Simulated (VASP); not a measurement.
# Hf2Ga (I4/mcm) in VASP: single point with PBEsol

Aim: the single point of Hf2Ga with PBEsol.

Everything below comes from runs of VASP 6.6.1. Logs are shortened: lines on timing, memory, paths and dates and some standing lists are left out, and cuts for length are marked.

### 1 The structure

The structure is tetragonal, space group I4/mcm (No. 140). The conventional cell has a = 6.612 Å, b = 6.612 Å, c = 5.246 Å, α = 90.00°, β = 90.00°, γ = 90.00°. Hf (site symmetry m2m) has 4 Ga at 2.83 Å and 3 Hf at 2.88 to 3.18 Å as nearest neighbours. Around Ga (site symmetry 422) lie 2 Ga at 2.62 Å and 8 Hf at 2.83 Å.

### 2 Single point, PBEsol

The input, INCAR:

```
ALGO = Fast
EDIFF = 1E-6
ENCUT = 520
GGA = PS
ISIF = 2
ISMEAR = 0
LASPH = T
LCHARG = F
LREAL = F
LWAVE = F
NBANDS = 42
NELM = 100
PREC = Accurate
SIGMA = 0.1
```

The input, KPOINTS:

```
k-points
0
Gamma
  8 8 8
```

The input, POSCAR:

```
Hf2Ga
1.0
   -3.3058201948      3.3058201948      2.6230722601
    3.3058201948     -3.3058201948      2.6230722601
    3.3058201948      3.3058201948     -2.6230722601
Hf Ga
4 2
Direct
    0.6540640046      0.1540640046      0.8081280092
    0.1540640046      0.3459359954      0.5000000000
    0.3459359954      0.8459359954      0.1918719908
    0.8459359954      0.6540640046      0.5000000000
    0.2500000000      0.2500000000      0.0000000000
    0.7500000000      0.7500000000      0.0000000000
```

Potentials or basis: VASP PAW PBE potentials, release 64 (Hf_pv, Ga_d).

Command:

```bash
cat potpaw_PBE.64/Hf_pv/POTCAR potpaw_PBE.64/Ga_d/POTCAR > POTCAR
mpirun -np 1 vasp_std > vasp.out
```

OUTCAR:

```text
EDIFF = 1E-6
   ENCUT = 520
   GGA = PS
   ISIF = 2
   ISMEAR = 0
   LASPH = T
   LREAL = F
   NELM = 100
   PREC = Accurate

 ion  position               nearest neighbor table
   1  0.654  0.154  0.808-   5 2.83   6 2.83   5 2.83   6 2.83   3 2.88   3 3.18   3 3.18   4 3.32
                             2 3.32   2 3.32   4 3.32   4 3.54   2 3.54   2 3.54   4 3.54
   2  0.154  0.346  0.500-   6 2.83   5 2.83   5 2.83   6 2.83   4 2.88   4 3.18   4 3.18   3 3.32
                             1 3.32   1 3.32   3 3.32   1 3.54   3 3.54   1 3.54   3 3.54
   3  0.346  0.846  0.192-   5 2.83   6 2.83   5 2.83   6 2.83   1 2.88   1 3.18   1 3.18   2 3.32
                             4 3.32   4 3.32   2 3.32   4 3.54   2 3.54   4 3.54   2 3.54
   4  0.846  0.654  0.500-   5 2.83   6 2.83   6 2.83   5 2.83   2 2.88   2 3.18   2 3.18   3 3.32
                             1 3.32   1 3.32   3 3.32   1 3.54   3 3.54   3 3.54   1 3.54
   5  0.250  0.250  0.000-   6 2.62   6 2.62   4 2.83   2 2.83   4 2.83   2 2.83   1 2.83   3 2.83
                             3 2.83   1 2.83
   6  0.750  0.750  0.000-   5 2.62   5 2.62   2 2.83   4 2.83   2 2.83   4 2.83   3 2.83   1 2.83
                             1 2.83   3 2.83

  LATTYP: Found a body centered tetragonal cell.
 ALAT       =     6.6116403896
 C/A-ratio  =     0.7934709408

  Lattice vectors:

 A1 = (  -3.3058201948,   3.3058201948,   2.6230722601)
 A2 = (   3.3058201948,  -3.3058201948,   2.6230722601)
 A3 = (   3.3058201948,   3.3058201948,  -2.6230722601)

Analysis of symmetry for initial positions (statically):
=====================================================================
 Subroutine PRICEL returns:
 Original cell was already a primitive cell.

 Routine SETGRP: Setting up the symmetry group for a
 body centered tetragonal supercell.

 Subroutine GETGRP returns: Found 16 space group operations
 (whereof  8 operations were pure point group operations)
 out of a pool of 16 trial point group operations.

The static configuration has the point symmetry C_4h.
 The point group associated with its full space group is D_4h.

Analysis of symmetry for dynamics (positions and initial velocities):
=====================================================================
 Subroutine PRICEL returns:
 Original cell was already a primitive cell.

 Routine SETGRP: Setting up the symmetry group for a
 body centered tetragonal supercell.

 Subroutine GETGRP returns: Found 16 space group operations
 (whereof  8 operations were pure point group operations)
 out of a pool of 16 trial point group operations.

The dynamic configuration has the point symmetry C_4h.
 The point group associated with its full space group is D_4h.

 Subroutine INISYM returns: Found 16 space group operations
 (whereof  8 operations are pure point group operations),
 and found     1 'primitive' translations

----------------------------------------------------------------------------------------

                                     Primitive cell

  volume of cell :     114.6644

  direct lattice vectors                    reciprocal lattice vectors
    -3.305820195  3.305820195  2.623072260     0.000000000  0.151248395  0.190616175
     3.305820195 -3.305820195  2.623072260     0.151248395  0.000000000  0.190616175
     3.305820195  3.305820195 -2.623072260     0.151248395  0.151248395  0.000000000

  length of vectors
     5.360727787  5.360727787  5.360727787     0.243332290  0.243332290  0.213897532

  position of ions in fractional coordinates (direct lattice)
     0.654064005  0.154064005  0.808128009
     0.154064005  0.345935995  0.500000000
     0.345935995  0.845935995  0.191871991
     0.845935995  0.654064005  0.500000000
     0.250000000  0.250000000  0.000000000
     0.750000000  0.750000000  0.000000000

  ion indices of the primitive-cell ions
   primitive index   ion index
                 1           1
                 2           2
                 3           3
                 4           4
                 5           5
                 6           6

----------------------------------------------------------------------------------------

 KPOINTS: k-points

Automatic generation of k-mesh.
 Grid dimensions read from file:
 generate k-points for:    8    8    8

 Generating k-lattice:

  Cartesian coordinates                     Fractional coordinates (reciprocal lattice)
     0.000000000  0.018906049  0.023827022     0.125000000  0.000000000  0.000000000
     0.018906049  0.000000000  0.023827022     0.000000000  0.125000000  0.000000000
     0.018906049  0.018906049  0.000000000     0.000000000  0.000000000  0.125000000

  Length of vectors
     0.030416536  0.030416536  0.026737192

  Shift w.r.t. Gamma in fractional coordinates (k-lattice)
     0.000000000  0.000000000  0.000000000

 Subroutine IBZKPT returns following result:
 ===========================================

 Found     59 irreducible k-points:

 Following reciprocal coordinates:
            Coordinates               Weight
  0.000000  0.000000  0.000000      1.000000
  0.125000 -0.000000  0.000000      8.000000
  0.250000 -0.000000  0.000000      8.000000
  0.375000  0.000000  0.000000      8.000000
  0.500000 -0.000000  0.000000      4.000000
  0.125000  0.125000  0.000000      8.000000
[... 16 lines left out ...]
  0.250000  0.125000  0.125000     16.000000
  0.375000  0.125000  0.125000      8.000000
 [... further k-points ...]
   k-points           NKPTS =     59   k-points in BZ     NKDIM =     59   number of bands    NBANDS=     42
   number of dos      NEDOS =    301   number of ions     NIONS =      6
   total plane-waves  NPLWV =  64000
   dimension x,y,z NGX =    40 NGY =   40 NGZ =   40
   dimension x,y,z NGXF=    80 NGYF=   80 NGZF=   80
   ions per type =               4   2
   NGX,Y,Z   is equivalent  to a cutoff of  12.40, 12.40, 12.40 a.u.
   NGXF,Y,Z  is equivalent  to a cutoff of  24.81, 24.81, 24.81 a.u.
 SYSTEM =  unknown system
   PREC   = accura    normal or accurate (medium, high low for compatibility)
   ISTART =      0    job   : 0-new  1-cont  2-samecut
   ICHARG =      2    charge: 1-file 2-atom 10-const
   ISPIN  =      1    spin polarized calculation?
   LNONCOLLINEAR =      F non collinear calculations
   LSORBIT =      F    spin-orbit coupling
   LASPH  =      T    aspherical Exc in radial PAW
   ENCUT  =  520.0 eV  38.22 Ry    6.18 a.u.   9.97  9.97  9.97*2*pi/ulx,y,z
   NELM   =    100;   NELMIN=  2; NELMDL= -5     # of ELM steps
   EDIFF  = 0.1E-05   stopping-criterion for ELM
   LREAL  =      F    real-space projection
   EDIFFG = 0.1E-04   stopping-criterion for IOM
   NSW    =      0    number of steps for IOM
   IBRION =     -1    ionic relax: 0-MD 1-quasi-New 2-CG
   NFREE  =      0    steps in history (QN), initial steepest desc. (CG)
   ISIF   =      2    stress and relaxation
   ISYM   =      2    0-nonsym 1-usesym 2-fastsym
   POTIM  = 0.5000    time-step for ionic-motion
   TEBEG  =    0.0;   TEEND  =   0.0 temperature during run
   PSTRESS=    0.0 pullay stress
   NELECT =      66.0000    total number of electrons
   NUPDOWN=      -1.0000    fix difference up-down
   EMIN   =  10.00;   EMAX   =-10.00  energy-range for DOS
   EFERMI =   0.00;   METHOD = LEGACY
   ISMEAR =     0;   SIGMA  =   0.10  broadening in eV -4-tet -1-fermi 0-gaus
   EFERMI_NEDOS =   21; number of points for ismear=-14 and -15
   IALGO  =     68    algorithm
   IMIX   =      4    mixing-type and parameters
     AMIX     =   0.40;   BMIX     =  1.00
     AMIX_MAG =   1.60;   BMIX_MAG =  1.00
  volume/ion in A,a.u.               =      19.11       128.97
  Fermi-wavevector in a.u.,A,eV,Ry     =   1.361800  2.573428 25.231984  1.854498
  Thomas-Fermi vector in A             =   2.488345
   LORBIT       =      0    0 simple, 1 ext, 2 COOP (PROOUT), +10 PAW based schemes
   GGA     = PS    functional components
   LHFCALC =     F    Hartree Fock is set to
   AEXX    =    0.0000 exact exchange contribution
   IVDW    =     0    specifies the selected vdW correction
   LEPSILON=     F    determine dielectric tensor
   LRPA    =     F    only Hartree local field effects (RPA)
 non-spin polarized calculation
 RMM-DIIS sequential band-by-band and
 Gauss-broadening in eV      SIGMA  =   0.10
  energy-cutoff  :      520.00
  volume of cell :      114.66
 maximum number of plane-waves:      3122
   NGX = 19   NGY = 19   NGZ = 19

 number of electron      66.0000000 magnetization

 Free energy of the ion-electron system (eV)
  ---------------------------------------------------
  ext. energy  EPLUGINS =         0.00000000
  ---------------------------------------------------
  free energy    TOTEN  =       -51.35190513 eV

  energy without entropy =      -51.32610854  energy(sigma->0) =      -51.33900684

 E-fermi :   5.0209     XC(G=0): -11.8331

 val. band max:        5.0142294950   @ k =   0.5000   0.5000   0.2500
 cond. band min:       5.0293626716   @ k =  -0.1250   0.3750   0.1250
 fundamental gap:      0.0151331766
 Fermi energy:         5.0208849052

 k-point     1 :       0.0000    0.0000    0.0000
  band No.  band energies     occupation
      1     -25.2336      2.00000
      2     -25.2327      2.00000
      3     -25.0541      2.00000
      4     -25.0541      2.00000
      5     -25.0065      2.00000
      6     -25.0065      2.00000
[... 34 lines left out ...]
     41       8.7986      0.00000
     42       9.3315      0.00000

 k-point     2 :       0.1250   -0.0000    0.0000
  band No.  band energies     occupation
      1     -25.2480      2.00000
      2     -25.2299      2.00000
      3     -25.0795      2.00000
      4     -25.0727      2.00000
      5     -24.9894      2.00000
      6     -24.9717      2.00000
[... 979 lines left out ...]
     41       9.3187      0.00000
     42       9.5675      0.00000

 k-point    24 :       0.3750    0.1250    0.1250
  band No.  band energies     occupation
      1     -25.2619      2.00000
      2     -25.2619      2.00000
      3     -25.0706      2.00000
      4     -25.0706      2.00000
      5     -24.9522      2.00000
      6     -24.9522      2.00000
[... 34 lines left out ...]
     41       9.1997      0.00000
     42       9.4249      0.00000

 [... further k-points ...]

------------------------ aborting loop because EDIFF is reached ----------------------------------------

  FORCE on cell =-STRESS in cart. coord.  units (eV):
  Direction    XX          YY          ZZ          XY          YZ          ZX
  --------------------------------------------------------------------------------------
  -------------------------------------------------------------------------------------
  Total       -0.2540413     -0.2540413     -0.1942072      0.0000000      0.0000000      0.0000000
  in kB       -3.5496552     -3.5496552     -2.7136083      0.0000000      0.0000000      0.0000000
  external PRESSURE =      -3.2709729 kB  Pullay stress =       0.0000000 kB

 VOLUME and BASIS-vectors are now :
 -----------------------------------------------------------------------------
  energy-cutoff  :      520.00
  volume of cell :      114.66
      direct lattice vectors                 reciprocal lattice vectors
    -3.305820195  3.305820195  2.623072260     0.000000000  0.151248395  0.190616175
     3.305820195 -3.305820195  2.623072260     0.151248395  0.000000000  0.190616175
     3.305820195  3.305820195 -2.623072260     0.151248395  0.151248395  0.000000000

 POSITION                                       TOTAL-FORCE (eV/Angst)
 -----------------------------------------------------------------------------------
      1.01862      4.32444      0.00000        -0.003562     -0.003562      0.000000
      2.28720      1.01862      0.00000         0.003562     -0.003562      0.000000
      2.28720     -1.01862      2.62307         0.003562      0.003562     -0.000000
      1.01862      2.28720      2.62307        -0.003562      0.003562      0.000000
      0.00000      0.00000      1.31154        -0.000000     -0.000000      0.000000
      0.00000      0.00000      3.93461         0.000000     -0.000000      0.000000
 -----------------------------------------------------------------------------------
    total drift:                                0.000000     -0.000000      0.000000

  FREE ENERGIE OF THE ION-ELECTRON SYSTEM (eV)
  ---------------------------------------------------
  free  energy   TOTEN  =       -51.3519051296 eV

  energy  without entropy=      -51.3261085448  energy(sigma->0) =      -51.33900684
```

It took 6.9 min on 1 thread of Intel Xeon Platinum 8259CL at 2.50GHz (Skylake/Cascade Lake), shared host; peak memory 0.4 GiB.

What came out:

```
Free energy            : -51.3519 eV
Pressure               : -0.3 GPa
Largest force          : 0.005 eV/Å
Band gap on the k mesh : none (metal or under the smearing width)
```

Forces on the atoms (eV/Å):
```
Hf  -0.004 -0.004  0.000
Hf   0.004 -0.004  0.000
Hf   0.004  0.004  0.000
Hf  -0.004  0.004  0.000
Ga   0.000  0.000  0.000
Ga   0.000  0.000  0.000
```

Stress tensor (GPa, compression positive):
```
-0.35  0.00  0.00
 0.00 -0.35  0.00
 0.00  0.00 -0.27
```

Caveat: the PAW data sets were made with another functional, which shifts forces and pressure a little.
